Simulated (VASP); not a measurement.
# YRh (Cmmm) in VASP: further runs

The runs below take YRh through single point, with PBEsol.

Program: VASP 6.6.1. These are calculated values, not measurements. Logs are shortened: lines on timing, memory, paths and dates and some standing lists are left out, and cuts for length are marked.

**1. The cell of the first run**

The structure is orthorhombic, space group Cmmm (No. 65). Conventional cell: a = 4.770 Å, b = 4.866 Å, c = 3.407 Å, α = 90.00°, β = 90.00°, γ = 90.00°. Y (site symmetry mmm) has 8 Rh at 2.93 to 2.97 Å and 6 Y at 3.41 Å within 3.9 Å. Within 3.9 Å of Rh (site symmetry mmm) lie 8 Y at 2.93 to 2.97 Å and 6 Rh at 3.41 Å.

**2. Single point, PBEsol (strain -0.0200 x Voigt [0, 0, 0, 1, 0, 0])**

File INCAR:

```
SYSTEM = YRh
PREC = Accurate
ENCUT = 520
EDIFF = 1E-7
ISMEAR = 0
SIGMA = 0.15
LREAL = .False.
LASPH = .True.
NELM = 60
ALGO = Fast
ISIF = 2
LWAVE = .False.
LCHARG = .True.
GGA = PS
LELF = .True.
LVHAR = .True.
NBANDS = 20
```

File KPOINTS:

```
regular mesh
0
Gamma
  14 14 14
  0 0 0
```

File POSCAR:

```
YRh
1.0
    3.4070000000      0.0000000000      0.0000000000
    0.0000000000      3.4070000000     -0.0340700000
    0.0000000000     -0.0340700000      3.4070000000
Y Rh
1 1
Direct
    0.5000000000      0.5000000000      0.5000000000
    0.0000000000      0.0000000000      0.0000000000
```

Potentials or basis: VASP PAW PBE potentials, release 64 (Y_sv, Rh_pv).

Started as:

```bash
> cat potpaw_PBE.64/Y_sv/POTCAR potpaw_PBE.64/Rh_pv/POTCAR > POTCAR
> mpirun -np 1 vasp_std > vasp.out
```

OUTCAR:

```text
SYSTEM = YRh
   PREC = Accurate
   ENCUT = 520
   EDIFF = 1E-7
   ISMEAR = 0
   LREAL = .False.
   LASPH = .True.
   NELM = 60
   ISIF = 2
   GGA = PS

 ion  position               nearest neighbor table
   1  0.500  0.500  0.500-   2 2.93   2 2.93   2 2.93   2 2.93   2 2.97   2 2.97   2 2.97   2 2.97

   2  0.000  0.000  0.000-   1 2.93   1 2.93   1 2.93   1 2.93   1 2.97   1 2.97   1 2.97   1 2.97

  LATTYP: Found a base centered orthorhombic cell.
 ALAT       =     4.7700433509
 B/A-ratio  =     1.0202020202
 C/A-ratio  =     0.7142492739

  Lattice vectors:

 A1 = (   0.0000000000,   3.4070000000,  -0.0340700000)
 A2 = (   0.0000000000,  -0.0340700000,   3.4070000000)
 A3 = (   3.4070000000,   0.0000000000,   0.0000000000)

Analysis of symmetry for initial positions (statically):
=====================================================================
 Subroutine PRICEL returns:
 Original cell was already a primitive cell.

 Routine SETGRP: Setting up the symmetry group for a
 base centered orthorhombic supercell.

 Subroutine GETGRP returns: Found  8 space group operations
 (whereof  8 operations were pure point group operations)
 out of a pool of  8 trial point group operations.

The static configuration has the point symmetry D_2h.

Analysis of symmetry for dynamics (positions and initial velocities):
=====================================================================
 Subroutine PRICEL returns:
 Original cell was already a primitive cell.

 Routine SETGRP: Setting up the symmetry group for a
 base centered orthorhombic supercell.

 Subroutine GETGRP returns: Found  8 space group operations
 (whereof  8 operations were pure point group operations)
 out of a pool of  8 trial point group operations.

The dynamic configuration has the point symmetry D_2h.

 Subroutine INISYM returns: Found  8 space group operations
 (whereof  8 operations are pure point group operations),
 and found     1 'primitive' translations

----------------------------------------------------------------------------------------

                                     Primitive cell

  volume of cell :      39.5433

  direct lattice vectors                    reciprocal lattice vectors
     3.407000000  0.000000000  0.000000000     0.293513355  0.000000000  0.000000000
     0.000000000  3.407000000 -0.034070000     0.000000000  0.293542709  0.002935427
     0.000000000 -0.034070000  3.407000000     0.000000000  0.002935427  0.293542709

  length of vectors
     3.407000000  3.407170346  3.407170346     0.293513355  0.293557386  0.293557386

  position of ions in fractional coordinates (direct lattice)
     0.500000000  0.500000000  0.500000000
     0.000000000  0.000000000  0.000000000

  ion indices of the primitive-cell ions
   primitive index   ion index
                 1           1
                 2           2

----------------------------------------------------------------------------------------

 KPOINTS: regular mesh

Automatic generation of k-mesh.
 Grid dimensions read from file:
 generate k-points for:   14   14   14

 Generating k-lattice:

  Cartesian coordinates                     Fractional coordinates (reciprocal lattice)
     0.020965240  0.000000000  0.000000000     0.071428571  0.000000000  0.000000000
     0.000000000  0.020967336  0.000209673     0.000000000  0.071428571  0.000000000
     0.000000000  0.000209673  0.020967336     0.000000000  0.000000000  0.071428571

  Length of vectors
     0.020965240  0.020968385  0.020968385

  Shift w.r.t. Gamma in fractional coordinates (k-lattice)
     0.000000000  0.000000000  0.000000000

 Subroutine IBZKPT returns following result:
 ===========================================

 Found    456 irreducible k-points:

 Following reciprocal coordinates:
            Coordinates               Weight
  0.000000  0.000000  0.000000      1.000000
  0.071429  0.000000  0.000000      2.000000
  0.142857  0.000000  0.000000      2.000000
  0.214286  0.000000  0.000000      2.000000
  0.285714  0.000000  0.000000      2.000000
  0.357143  0.000000  0.000000      2.000000
[... 16 lines left out ...]
  0.428571  0.142857 -0.000000      8.000000
  0.500000  0.142857 -0.000000      4.000000
 [... further k-points ...]
   k-points           NKPTS =    456   k-points in BZ     NKDIM =    456   number of bands    NBANDS=     20
   number of dos      NEDOS =    301   number of ions     NIONS =      2
   total plane-waves  NPLWV =  21952
   dimension x,y,z NGX =    28 NGY =   28 NGZ =   28
   dimension x,y,z NGXF=    56 NGYF=   56 NGZF=   56
   ions per type =               1   1
   NGX,Y,Z   is equivalent  to a cutoff of  13.66, 13.66, 13.66 a.u.
   NGXF,Y,Z  is equivalent  to a cutoff of  27.33, 27.32, 27.32 a.u.
 SYSTEM =  YRh
   PREC   = accura    normal or accurate (medium, high low for compatibility)
   ISTART =      0    job   : 0-new  1-cont  2-samecut
   ICHARG =      2    charge: 1-file 2-atom 10-const
   ISPIN  =      1    spin polarized calculation?
   LNONCOLLINEAR =      F non collinear calculations
   LSORBIT =      F    spin-orbit coupling
   LASPH  =      T    aspherical Exc in radial PAW
   ENCUT  =  520.0 eV  38.22 Ry    6.18 a.u.   6.33  6.34  6.34*2*pi/ulx,y,z
   NELM   =     60;   NELMIN=  2; NELMDL= -5     # of ELM steps
   EDIFF  = 0.1E-06   stopping-criterion for ELM
   LREAL  =      F    real-space projection
   EDIFFG = 0.1E-05   stopping-criterion for IOM
   NSW    =      0    number of steps for IOM
   IBRION =     -1    ionic relax: 0-MD 1-quasi-New 2-CG
   NFREE  =      0    steps in history (QN), initial steepest desc. (CG)
   ISIF   =      2    stress and relaxation
   ISYM   =      2    0-nonsym 1-usesym 2-fastsym
   POTIM  = 0.5000    time-step for ionic-motion
   TEBEG  =    0.0;   TEEND  =   0.0 temperature during run
   PSTRESS=    0.0 pullay stress
   NELECT =      26.0000    total number of electrons
   NUPDOWN=      -1.0000    fix difference up-down
   EMIN   =  10.00;   EMAX   =-10.00  energy-range for DOS
   EFERMI =   0.00;   METHOD = LEGACY
   ISMEAR =     0;   SIGMA  =   0.15  broadening in eV -4-tet -1-fermi 0-gaus
   EFERMI_NEDOS =   21; number of points for ismear=-14 and -15
   IALGO  =     68    algorithm
   IMIX   =      4    mixing-type and parameters
     AMIX     =   0.40;   BMIX     =  1.00
     AMIX_MAG =   1.60;   BMIX_MAG =  1.00
  volume/ion in A,a.u.               =      19.77       133.43
  Fermi-wavevector in a.u.,A,eV,Ry     =   1.423557  2.690133 27.572416  2.026515
  Thomas-Fermi vector in A             =   2.544142
   LORBIT       =      0    0 simple, 1 ext, 2 COOP (PROOUT), +10 PAW based schemes
   GGA     = PS    functional components
   LHFCALC =     F    Hartree Fock is set to
   AEXX    =    0.0000 exact exchange contribution
   IVDW    =     0    specifies the selected vdW correction
   LEPSILON=     F    determine dielectric tensor
   LRPA    =     F    only Hartree local field effects (RPA)
 non-spin polarized calculation
 RMM-DIIS sequential band-by-band and
 Gauss-broadening in eV      SIGMA  =   0.15
  energy-cutoff  :      520.00
  volume of cell :       39.54
 maximum number of plane-waves:      1082
 NGX is ok and might be reduce to    28
   NGX = 13   NGY = 13   NGZ = 13

 number of electron      26.0000004 magnetization

 Free energy of the ion-electron system (eV)
  ---------------------------------------------------
  ext. energy  EPLUGINS =         0.00000000
  ---------------------------------------------------
  free energy    TOTEN  =       -16.56730453 eV

  energy without entropy =      -16.55278591  energy(sigma->0) =      -16.56004522

 E-fermi :   6.5622     XC(G=0): -11.8429

 val. band max:        6.5463191520   @ k =   0.4286  -0.4286   0.4286
 cond. band min:       6.5626500970   @ k =   0.5000   0.2857   0.2143
 fundamental gap:      0.0163309450
 Fermi energy:         6.5622349832

 k-point     1 :       0.0000    0.0000    0.0000
  band No.  band energies     occupation
      1     -39.3141      2.00000
      2     -39.3050      2.00000
      3     -39.2960      2.00000
      4     -35.4603      2.00000
      5     -15.2928      2.00000
      6     -15.2873      2.00000
[... 12 lines left out ...]
     19      14.4401      0.00000
     20      14.5168      0.00000

 k-point     2 :       0.0714    0.0000    0.0000
  band No.  band energies     occupation
      1     -39.3139      2.00000
      2     -39.3069      2.00000
      3     -39.2959      2.00000
      4     -35.4575      2.00000
      5     -15.3168      2.00000
      6     -15.2915      2.00000
[... 12 lines left out ...]
     19      14.2340      0.00000
     20      14.9811      0.00000

 k-point     3 :       0.1429    0.0000    0.0000
  band No.  band energies     occupation
      1     -39.3135      2.00000
      2     -39.3122      2.00000
      3     -39.2955      2.00000
      4     -35.4497      2.00000
      5     -15.3986      2.00000
      6     -15.2876      2.00000
[... 12 lines left out ...]
     19      13.5811      0.00000
     20      16.0017      0.00000

 k-point     4 :       0.2143    0.0000    0.0000
  band No.  band energies     occupation
      1     -39.3198      2.00000
      2     -39.3129      2.00000
      3     -39.2949      2.00000
      4     -35.4384      2.00000
      5     -15.5143      2.00000
      6     -15.2820      2.00000
[... 12 lines left out ...]
     19      12.9496      0.00000
     20      17.1731      0.00000

 k-point     5 :       0.2857    0.0000    0.0000
  band No.  band energies     occupation
      1     -39.3282      2.00000
      2     -39.3122      2.00000
      3     -39.2943      2.00000
      4     -35.4258      2.00000
      5     -15.6395      2.00000
      6     -15.2758      2.00000
[... 12 lines left out ...]
     19      12.6977      0.00000
     20      18.4012      0.00000
[... 353 lines left out ...]
      6     -15.3687      2.00000
[... 12 lines left out ...]
     19      13.3294      0.00000
     20      17.2134      0.00000

 k-point    22 :       0.3571    0.1429   -0.0000
  band No.  band energies     occupation
      1     -39.3342      2.00000
      2     -39.3149      2.00000
      3     -39.2960      2.00000
      4     -35.4079      2.00000
      5     -15.7317      2.00000
      6     -15.3598      2.00000
[... 12 lines left out ...]
     19      13.2309      0.00000
     20      17.9961      0.00000

 k-point    23 :       0.4286    0.1429   -0.0000
  band No.  band energies     occupation
      1     -39.3392      2.00000
      2     -39.3144      2.00000
      3     -39.2955      2.00000
      4     -35.4007      2.00000
      5     -15.8043      2.00000
      6     -15.3535      2.00000
[... 12 lines left out ...]
     19      13.4473      0.00000
     20      18.5967      0.00000

 k-point    24 :       0.5000    0.1429   -0.0000
  band No.  band energies     occupation
      1     -39.3410      2.00000
      2     -39.3142      2.00000
      3     -39.2954      2.00000
      4     -35.3982      2.00000
      5     -15.8300      2.00000
      6     -15.3513      2.00000
[... 12 lines left out ...]
     19      13.6015      0.00000
     20      19.0076      0.00000

 [... further k-points ...]
[... 5 lines left out ...]
  --------------------------------------------------------------------------------------
  -------------------------------------------------------------------------------------
  Total       -0.6226776     -0.6304910     -0.6304910      0.0000000      0.1817449      0.0000000
  in kB      -25.2290492    -25.5456234    -25.5456234      0.0000000      7.3637619      0.0000000
  external PRESSURE =     -25.4400987 kB  Pullay stress =       0.0000000 kB

 VOLUME and BASIS-vectors are now :
 -----------------------------------------------------------------------------
  energy-cutoff  :      520.00
  volume of cell :       39.54
      direct lattice vectors                 reciprocal lattice vectors
     3.407000000  0.000000000  0.000000000     0.293513355  0.000000000  0.000000000
     0.000000000  3.407000000 -0.034070000     0.000000000  0.293542709  0.002935427
     0.000000000 -0.034070000  3.407000000     0.000000000  0.002935427  0.293542709

 POSITION                                       TOTAL-FORCE (eV/Angst)
 -----------------------------------------------------------------------------------
      1.70350      1.68647      1.68647         0.000000      0.000000      0.000000
      0.00000      0.00000      0.00000         0.000000     -0.000000      0.000000
 -----------------------------------------------------------------------------------
    total drift:                               -0.000000      0.000000      0.000000

  FREE ENERGIE OF THE ION-ELECTRON SYSTEM (eV)
  ---------------------------------------------------
  free  energy   TOTEN  =       -16.5673045307 eV

  energy  without entropy=      -16.5527859130  energy(sigma->0) =      -16.56004522
```

Wall time 8.3 min (1 thread of Intel Xeon Platinum 8488C (Sapphire Rapids), shared host); peak memory 0.49 GiB.

Results:

- Free energy: -16.5673 eV
- Pressure: -2.5 GPa
- Band gap on the k mesh: zero (bands 13 and 14 overlap by 0.87 eV)

Levels at points of the mesh, in eV from the Fermi level:
```tsv
k point	band 10	band 11	band 12	band 13	band 14	band 15	band 16	band 17
(0.00, 0.00, 0.00)	-3.88	-1.70	-1.64	-1.57	2.25	2.25	5.90	5.97
(0.50, 0.00, 0.00)	-2.48	-1.78	-1.77	-1.30	0.41	0.44	2.33	2.40
(0.00, 0.50, 0.00)	-2.48	-1.78	-1.78	-1.30	0.41	0.44	2.37	2.37
(0.50, 0.50, 0.00)	-2.60	-2.60	-0.66	0.26	1.82	1.82	2.93	5.42
(0.00, 0.50, 0.50)	-2.63	-2.57	-0.66	0.26	1.69	1.96	2.93	5.35
(0.50, 0.50, 0.50)	-2.36	-1.05	-0.99	-0.93	-0.61	-0.61	4.96	6.91
```

Caveat: the cell differs from its parent crystal (strain -0.0200 x Voigt [0, 0, 0, 1, 0, 0]); the PAW data sets were made with another functional, which shifts forces and pressure a little.

[end of part 1 of 3]

The gap in the log of VASP goes by the Fermi energy; the results here count the filled bands.